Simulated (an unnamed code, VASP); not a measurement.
# Cross-check of TeW2 between VASP and the unnamed code

Wanted: the spread between two codes on one cell, functional and k mesh. The cell is invented: other elements were put on sites of a known structure type. It may not be a known or stable phase. The cell comes out of the VASP series on this material, whose earlier steps may have relaxed, scaled or displaced it; both programs get it as it stands.

Method: plane waves, with VASP 6.6.1 beside it; single point at PBE, single point at PBEsol and single point at PBEsol, spin-orbit coupling, in the unnamed code.

**1. Set-up**

It takes space group Fm-3m (No. 225, cubic). The conventional cell has a = 6.235 Å, b = 6.235 Å, c = 6.235 Å, α = 90.00°, β = 90.00°, γ = 90.00°. Nearest to Te lie 8 W at 2.70 Å. W has 4 Te at 2.70 Å nearest. Farther neighbours and most contacts between anions are not listed.

Coordinates:

```xyz
3
Lattice="0.0000 3.1175 3.1175 3.1175 0.0000 3.1175 3.1175 3.1175 0.0000" Properties=species:S:1:pos:R:3 pbc="T T T"
Te    0.0000    0.0000    0.0000
W     1.5587    1.5587    1.5587
W     4.6762    4.6762    4.6762
```

**2. VASP: single point, PBE**

With cell and atoms fixed, the geometry can't cause a difference; cores, projectors, grids and the points listed under the comparison can.

Lines of VASP's logs that name or quote its potential files are left out.

The input, INCAR:

```
SYSTEM = TeW2
PREC = Accurate
ENCUT = 400
EDIFF = 1E-06
NELM = 100
ISMEAR = -1
SIGMA = 0.05
LREAL = .FALSE.
ALGO = Normal
GGA = PE
NBANDS = 15
LORBIT = 11
LWAVE = .FALSE.
LCHARG = .TRUE.
ISIF = 2
LELF = .TRUE.
LVHAR = .TRUE.
```

The input, POSCAR:

```
TeW2
1.0
    0.0000000000      3.1174720949      3.1174720949
    3.1174720949      0.0000000000      3.1174720949
    3.1174720949      3.1174720949      0.0000000000
Te W
1 2
Direct
    0.0000000000      0.0000000000      0.0000000000
    0.2500000000      0.2500000000      0.2500000000
    0.7500000000      0.7500000000      0.7500000000
```

The input, KPOINTS:

```
Automatic mesh
0
Gamma
6 6 6
0 0 0
```

PAW data sets: Te and W (PBE family, release 64).

The run is started by

```
$ mpirun -np 1 vasp_std
```

Numbers of over 12 decimals in the logs are rounded to 6 here.

Log:

```text
[banner, memory and clock lines left out]
running    1 mpi-ranks, on    1 nodes
 distrk:  each k-point on    1 cores,    1 groups
 distr:  one band on    1 cores,    1 groups

 POSCAR found type information on POSCAR TeW
 POSCAR found :  2 types and       3 ions
 LDA part: xc-table for (Slater+PW92), standard interpolation
 POSCAR, INCAR and KPOINTS ok, starting setup
 FFT: planning ... GRIDC
 FFT: planning ... GRID_SOFT
 FFT: planning ... GRID
 WAVECAR not read
 entering main loop
       N       E                     dE             d eps       ncg     rms          rms(c)
DAV:   1     0.438430948156E+02    0.43843E+02   -0.61728E+03   480   0.814E+02
DAV:   2    -0.220484713932E+02   -0.65892E+02   -0.61151E+02   650   0.196E+02
DAV:   3    -0.251701132557E+02   -0.31216E+01   -0.30130E+01   678   0.388E+01
DAV:   4    -0.252179818230E+02   -0.47869E-01   -0.47790E-01   579   0.518E+00
DAV:   5    -0.252190661354E+02   -0.10843E-02   -0.10842E-02   686   0.692E-01    0.230E+01
DAV:   6    -0.245406152368E+02    0.67845E+00   -0.14570E+00   632   0.669E+00    0.105E+01
DAV:   7    -0.244195129187E+02    0.12110E+00   -0.24661E-01   659   0.301E+00    0.282E+00
DAV:   8    -0.244082911086E+02    0.11222E-01   -0.16115E-02   557   0.669E-01    0.558E-01
DAV:   9    -0.244078079068E+02    0.48320E-03   -0.21693E-03   564   0.266E-01    0.284E-01
DAV:  10    -0.244077949399E+02    0.12967E-04   -0.20392E-04   624   0.767E-02    0.540E-02
DAV:  11    -0.244077943406E+02    0.59927E-06   -0.11359E-05   578   0.225E-02    0.152E-02
DAV:  12    -0.244077909958E+02    0.33448E-05   -0.65314E-07   367   0.498E-03    0.321E-03
DAV:  13    -0.244077908667E+02    0.12912E-06   -0.88248E-08   282   0.271E-03
   1 F= -.24407791E+02 E0= -.24389178E+02  d E =-.372254E-01
```

OUTCAR, selected parts (step 2):

```text
ion  position               nearest neighbor table
   1  0.000  0.000  0.000-   3 2.70   3 2.70   3 2.70   2 2.70   3 2.70   2 2.70   2 2.70   2 2.70

  LATTYP: Found a face centered cubic cell.
 ALAT       =     6.2349441898

 Subroutine GETGRP returns: Found 48 space group operations
 (whereof 48 operations were pure point group operations)

The static configuration has the point symmetry O_h .

 Found     16 irreducible k-points:

   k-points           NKPTS =     16   k-points in BZ     NKDIM =     16   number of bands    NBANDS=     15

   dimension x,y,z NGX =    30 NGY =   30 NGZ =   30
   dimension x,y,z NGXF=    60 NGYF=   60 NGZF=   60

   ENCUT  =  400.0 eV  29.40 Ry    5.42 a.u.   7.19  7.19  7.19*2*pi/ulx,y,z

   NELECT =      18.0000    total number of electrons

 k-points in reciprocal lattice and weights: Automatic mesh
   0.00000000  0.00000000  0.00000000       0.005
   0.16666667  0.00000000  0.00000000       0.037
   0.33333333  0.00000000  0.00000000       0.037
   0.50000000  0.00000000  0.00000000       0.019
   0.16666667  0.16666667  0.00000000       0.028
   0.33333333  0.16666667  0.00000000       0.111
   0.50000000  0.16666667  0.00000000       0.111
  -0.33333333  0.16666667  0.00000000       0.111
  -0.16666667  0.16666667  0.00000000       0.056
[...]
-0.33333333  0.33333333  0.16666667       0.111
  -0.33333333  0.50000000  0.16666667       0.056

 average (electrostatic) potential at core
       1 -87.7308       2 -37.5777       3 -37.5777

 E-fermi :   8.0415

 k-point     1 :       0.0000    0.0000    0.0000
  band No.  band energies     occupation
    ...
      3       1.8909      2.00000
      4       1.8909      2.00000
      5       4.7458      2.00000
      6       4.7458      2.00000
      7       7.3406      2.00000
      8       9.5093      0.00000
      9       9.5093      0.00000
     10       9.5093      0.00000
     11      11.6019      0.00000
     12      11.6019      0.00000
    ...

 k-point     2 :       0.1667    0.0000    0.0000
  band No.  band energies     occupation
    ...
      2       1.5649      2.00000
      3       2.0417      2.00000
      4       2.0417      2.00000
      5       4.9666      2.00000
      6       4.9666      2.00000
      7       8.2764      0.01804
      8       8.5196      0.00014
      9       8.9579      0.00000
     10       8.9579      0.00000
     11      10.0726      0.00000
    ...

 k-point     3 :       0.3333    0.0000    0.0000
  band No.  band energies     occupation
    ...
      6       5.6251      2.00000
      7       7.1739      2.00000
      8       7.8880      1.91123
      9       7.9413      1.76254
     10       7.9413      1.76254
     11       8.4927      0.00024
     12       8.4927      0.00024
     13      10.3597      0.00000
     14      12.7327      0.00000
     15      12.7327      0.00000

  Total        0.0511235      0.0511235      0.0511235     -0.0000000      0.0000000      0.0000000
  in kB        1.3517404      1.3517404      1.3517404     -0.0000000      0.0000000      0.0000000
  external PRESSURE =       1.3517404 kB  Pullay stress =       0.0000000 kB

  energy-cutoff  :      400.00
  volume of cell :       60.60
      direct lattice vectors                 reciprocal lattice vectors
     0.000000000  3.117472095  3.117472095    -0.160386359  0.160386359  0.160386359
     3.117472095  0.000000000  3.117472095     0.160386359 -0.160386359  0.160386359
     3.117472095  3.117472095  0.000000000     0.160386359  0.160386359 -0.160386359

 POSITION                                       TOTAL-FORCE (eV/Angst)
 -----------------------------------------------------------------------------------
      0.00000      0.00000      0.00000        -0.000000      0.000000     -0.000000
      1.55874      1.55874      1.55874         0.000000      0.000000      0.000000
      4.67621      4.67621      4.67621        -0.000000     -0.000000     -0.000000
 -----------------------------------------------------------------------------------
    total drift:                               -0.000000      0.000000      0.000000

  FREE ENERGIE OF THE ION-ELECTRON SYSTEM (eV)
  ---------------------------------------------------
  free  energy   TOTEN  =       -24.4077908667 eV

  energy  without entropy=      -24.3705654354  energy(sigma->0) =      -24.38917815

 total charge
# of ion       s       p       d       tot
------------------------------------------
    1        1.279   2.028   0.281   3.588
    2        0.538   0.441   4.222   5.201
    3        0.538   0.441   4.222   5.201
--------------------------------------------------
tot          2.356   2.909   8.725  13.990

[... 3 further parts left out ...]
```

This run has no spin polarisation, although W can carry a moment. The data set W keeps the semicore shell frozen, which is cheaper and a little less accurate.

**3. The unnamed code: single point, PBE**

The unnamed code runs on its default PAW (the set named soft_2) files.

The same cell, functional, mesh and smearing now go to the unnamed code, which takes its cutoff from its data sets.

The input, input.yaml:

```yaml
crystal:
  lattice:
    - [0.0, 3.1174720949, 3.1174720949]
    - [3.1174720949, 0.0, 3.1174720949]
    - [3.1174720949, 3.1174720949, 0.0]
  atoms:
    - { symbol: Te, position: [0.0, 0.0, 0.0] }
    - { symbol: W, position: [0.25, 0.25, 0.25] }
    - { symbol: W, position: [0.75, 0.75, 0.75] }
hamiltonian:
  xc: pbe
  pseudopotentials: { kind: paw }
kpoints:
  mp_grid: { grid: [6, 6, 6] }
scf:
  occupations: { method: fermi_dirac, width: 0.05 }
  n_extra_bands: 4
output:
  forces: true
  stress: true
  eigenvalues: true
```

The run is started by

```
$ dft run input.yaml --threads 2 --pin off --max-ram 4608MiB --backend cpu --events-out ev --progress --plain --runs-dir out
```

Log:

```text
scf.n_extra_bands = 4 over 22 filled bands (N_el = 44.0): the run solves 26 bands
Engine: dft, aarch64-unknown-linux-gnu
Pseudopotentials: kind: paw
Pseudopotential: Te, paw, valence charge 16, recommended cutoff 420 eV (normal), Te.paw
Pseudopotential: W, paw, valence charge 14, recommended cutoff 420 eV (normal), W.paw
Functional definition: PBE
  parameter kappa = 0.804
  parameter beta = 0.066725
  exchange = pbe_x(kappa = kappa, mu = beta*pi^2/3)
  correlation = pbe_c(beta = beta)
Crystal: 3 atoms, lattice volume = 60.595 Å³
Basis set: ecut = 420 eV, 1243 PW (Γ), exchange–correlation on 60×60×60 points (8 copies of the dense FFT grid, shifted against one another)
Bands: 26, of which v1, the nominal top of the filled ones, is band 22 counted from 1 (21 counted from 0)
Symmetry: 48 space group operations
Space group: Fm-3m (ITA 225), of the structure as read, at distance tolerance 3.9e-5 Å
k-points: 16 of 216
Non-local potential: Te, projectors of the file, l = 0: 2, l = 1: 2, l = 2: 2, l = 3: 2
Non-local potential: W, projectors of the file, l = 0: 3, l = 1: 2, l = 2: 2, l = 3: 1
PAW form: soft (Blöchl's): semilocal exchange-correlation on the pseudo side does not see the compensation charge
PAW one-centre angular grid: Te, 590 points (default); XC on 64 Gauss nodes
PAW one-centre angular grid: W, 590 points (default); XC on 64 Gauss nodes
Initial density: superposition of atomic densities (neutral atoms: chi_scale 0, normalization atom), corrected by the library's trained network
Initial wavefunctions: pseudopotential atomic-orbital guess
Functional: x = pbe(κ = 0.804, μ = 0.219515), c = pbe(β = 0.066725)
SCF iter   1: F=—  HF=-27744.839510 eV  |F-HF|=—  |Δ(HF+E_count)|=         —  Δρ=5.90e-3  dr2=2.21e-2  ethr=1.77e-3  ⟨swp⟩=5.9  Hψ=1926  notcnv=0
preconditioner: auto → Kerker (q_TF=auto, 2.587 Å⁻¹)  [metal: Δε(μ)=0.088 eV  Ē_g=5.660 eV  σ=0.050 eV  W_gap=0.40  n_scr=14 (ndim 8)  ℏωp=20.2 eV  f_vac=0.003  D(μ)=4.50/eV (n_scr^D=58)]
SCF iter   2: F=—  HF=-27744.836177 eV  |F-HF|=—  |Δ(HF+E_count)|=   3.33e-3  Δρ=3.31e-3  dr2=6.16e-3  ethr=5.02e-5  ⟨swp⟩=1.8  Hψ=568  notcnv=0
SCF iter   3: F=—  HF=-27744.835263 eV  |F-HF|=—  |Δ(HF+E_count)|=   9.14e-4  Δρ=4.78e-4  dr2=1.08e-4  ethr=1.40e-5  ⟨swp⟩=2.0  Hψ=549  notcnv=0
SCF iter   4: F=—  HF=-27744.835278 eV  |F-HF|=—  |Δ(HF+E_count)|=   1.46e-5  Δρ=1.08e-4  dr2=6.66e-6  ethr=2.45e-7  ⟨swp⟩=3.0  Hψ=837  notcnv=0
SCF iter   5: F=—  HF=-27744.835270 eV  |F-HF|=—  |Δ(HF+E_count)|=   7.77e-6  Δρ=3.55e-5  dr2=1.23e-6  ethr=1.51e-8  ⟨swp⟩=2.2  Hψ=524  notcnv=0
SCF iter   6: F=—  HF=-27744.835271 eV  |F-HF|=—  |Δ(HF+E_count)|=   5.28e-7  Δρ=1.26e-5  dr2=1.73e-7  ethr=2.80e-9  ⟨swp⟩=2.0  Hψ=510  notcnv=0
SCF iter   7: F=-27744.835271 eV  HF=-27744.835271 eV  |F-HF|=1.68e-9  |Δ(HF+E_count)|=   3.28e-8  Δρ=2.13e-6  dr2=4.59e-9  ethr=2.27e-10  ⟨swp⟩=5.1  Hψ=1406  notcnv=0
SCF 1 converged in 7 iterations: F = -27744.835271 eV  dr2 = 4.59e-9
  greatest PAW one-centre occupation: 0.999 electrons in one spin orbital (limit 2), on the W atom at site 2 (counted from 0), in its partial waves of l = 0
SCF converged after 7 iterations
Free energy (F): -27744.835271 eV
Harris-Foulkes:  -27744.835271 eV  (|F-HF|=1.68e-9)
Internal energy: -27744.797958 eV  (E = F + TS)
E sigma→0 (E₀):  -27744.816614 eV
Entropy (-TS):   -0.037313 eV (-12.438 meV/atom)
Fermi energy:    17.395052 eV
--- Per-component energies (eV) ---
  E_band       = -449.891194
  E_kinetic    = 1084.951204
  E_local      = -2633.497789  (includes V_loc(G=0)·N_el)
  E_nonlocal   = -303.248857
  E_hartree    = 1308.909493
  E_xc         = -656.460703
  E_vxc        = -579.986790  (∫ρ·V_xc dr)
  E_paw        = -21791.677216  (= ΣΔE_a)
  E_vpaw       = -635.929724  (= ΣTr[D̂ρ^β])
  E_aug_tail   = -0.000313  (compensation charges beyond the density's cutoff)
  E_ewald      = -4753.773777
  E_smearing   = -0.037313  (= −TS)
  E_closure    = -0.000000  (closes the sum)
  Σ components = -27744.835271   (vs F -27744.835271, Δ=0.00e0)
--- Forces (eV/Å), atoms counted from 1 ---
  atom   1  Te    -0.00000000     0.00000000    -0.00000000
  atom   2  W     -0.00000000     0.00000000    -0.00000000
  atom   3  W      0.00000000     0.00000000    -0.00000000
  max |Σ_I F_I| component: 4.63e-18 eV/Å
--- Stress (GPa, compression-positive) ---
        1.051812      -0.000000      -0.000000
       -0.000000       1.051812       0.000000
       -0.000000      -0.000000       1.051812
  P = ⅓ Tr σ = 1.0518 GPa (10.518 kbar)
--- Band table (eV; the first three rows and the last of 16) ---
  k-point 0: bands = [... 18 lower, 14.0879, 16.6374, 18.8833, 18.8833, 18.8833, 20.9773, 20.9773, 21.4703]
  k-point 1: bands = [... 18 lower, 14.3098, 17.5770, 17.8770, 18.3228, 18.3228, 19.4299, 19.4299, 19.5645]
  k-point 2: bands = [... 18 lower, 14.9704, 16.5206, 17.2304, 17.2983, 17.2983, 17.8449, 17.8449, 19.6837]
  k-point 15: bands = [... 18 lower, 14.9226, 15.0681, 16.9118, 17.1430, 17.4133, 17.5660, 18.6060, 20.5911]
```

Wall time 1.1 s (2 threads of Arm Neoverse V2, shared host); peak memory 0.32 GiB; 1.7 s of CPU time.

The run ends at a pressure of 1.05 GPa.

**4. Differences**

Known differences besides the PAW data sets themselves: the data sets hold 44 valence electrons in the unnamed code (default PAW (the set named soft_2) files) and 18 in VASP; the cutoff is 420 eV in the unnamed code and 400 eV in VASP; VASP leaves aspherical gradient terms in its spheres out (LASPH is not set), the unnamed code keeps them. Total energies have different zeros and are not compared.

The two programs side by side:

```tsv
quantity	unnamed code	VASP	difference
pressure (GPa)	1.05	0.14	+0.92
```

**5. Looking for the cause**

An all-electron run, which needs no data sets, serves as referee.

```tsv
run	difference in pressure (GPa)
as above	0.92
The unnamed code's all-electron LAPW method	0.93
```

The further unnamed-code run took 13 s on 2 threads of Arm Neoverse V2, shared host.

**6. The unnamed code: single point, PBEsol**

A single point gives forces, pressure and levels at one fixed geometry, so differences don't come from the geometry; what else differs is listed under the comparison.

The input, input.yaml:

```yaml
crystal:
  lattice:
    - [0.0, 3.1174720949, 3.1174720949]
    - [3.1174720949, 0.0, 3.1174720949]
    - [3.1174720949, 3.1174720949, 0.0]
  atoms:
    - { symbol: Te, position: [0.0, 0.0, 0.0], spin: 0.26, spin_axis: [0.229, 0.107, 0.061] }
    - { symbol: W, position: [0.25, 0.25, 0.25] }
    - { symbol: W, position: [0.75, 0.75, 0.75] }
hamiltonian:
  xc: pbesol
  pseudopotentials: { kind: paw }
magnetization:
  noncollinear: true
  spin_orbit: false
kpoints:
  mp_grid: { grid: [7, 7, 7] }
scf:
  occupations: { method: tetrahedron }
output:
  forces: true
  stress: true
  write_density: true
  write_potential: true
  elf: true
  volumetric_format: npy
```

Log:

```text
Warning: output.forces, output.stress, relax.cell or npt_langevin: where a Kohn–Sham band that disperses or a degenerate level is filled in part under the method tetrahedron, the forces or the stress that this run publishes need not agree with its energy (scf.occupations.method in the input reference, under Limitations); prefer a smearing scheme for the forces or the stress
[...]
k-point 1: bands = [... 18 lower, -20.8157, -20.8157, -20.6264, -20.6264, -20.6119, -20.6119, -20.6119, -20.6119, ... 28 higher]
  k-point 2: bands = [... 18 lower, -20.8164, -20.8164, -20.6871, -20.6871, -20.6108, -20.6108, -20.6108, -20.6108, ... 28 higher]
  k-point 19: bands = [... 18 lower, -20.8056, -20.8056, -20.7547, -20.7547, -20.6962, -20.6962, -20.5983, -20.5983, ... 28 higher]
[key lines of the parts left out:]
SCF converged after 2 iterations
Magnetization: |M| = 0.0000 μB,  M = (-0.0000, -0.0000, -0.0000) μB
Free energy (F): -27409.925690 eV
Fermi energy:    17.225011 eV
P = ⅓ Tr σ = -4.1307 GPa (-41.307 kbar)
```

Wall time 12 s (2 threads); peak memory 0.45 GiB; 22 s of CPU time.

The run ends at a pressure of -4.13 GPa.

(Continued in part 2 of 2.)

[Lines on the potential files, build, host, timing and source positions are cut from VASP's logs without a mark.]

[Logs are printed without paths, hosts, clocks, repeated set-up lines and the standing remarks that a program may print on its own settings, such as how far it seeks lower states.]

[Hosts, paths, dates, database ids (printed as entryN), source tags and the programs' standing remarks are cut or masked in the printed files.]
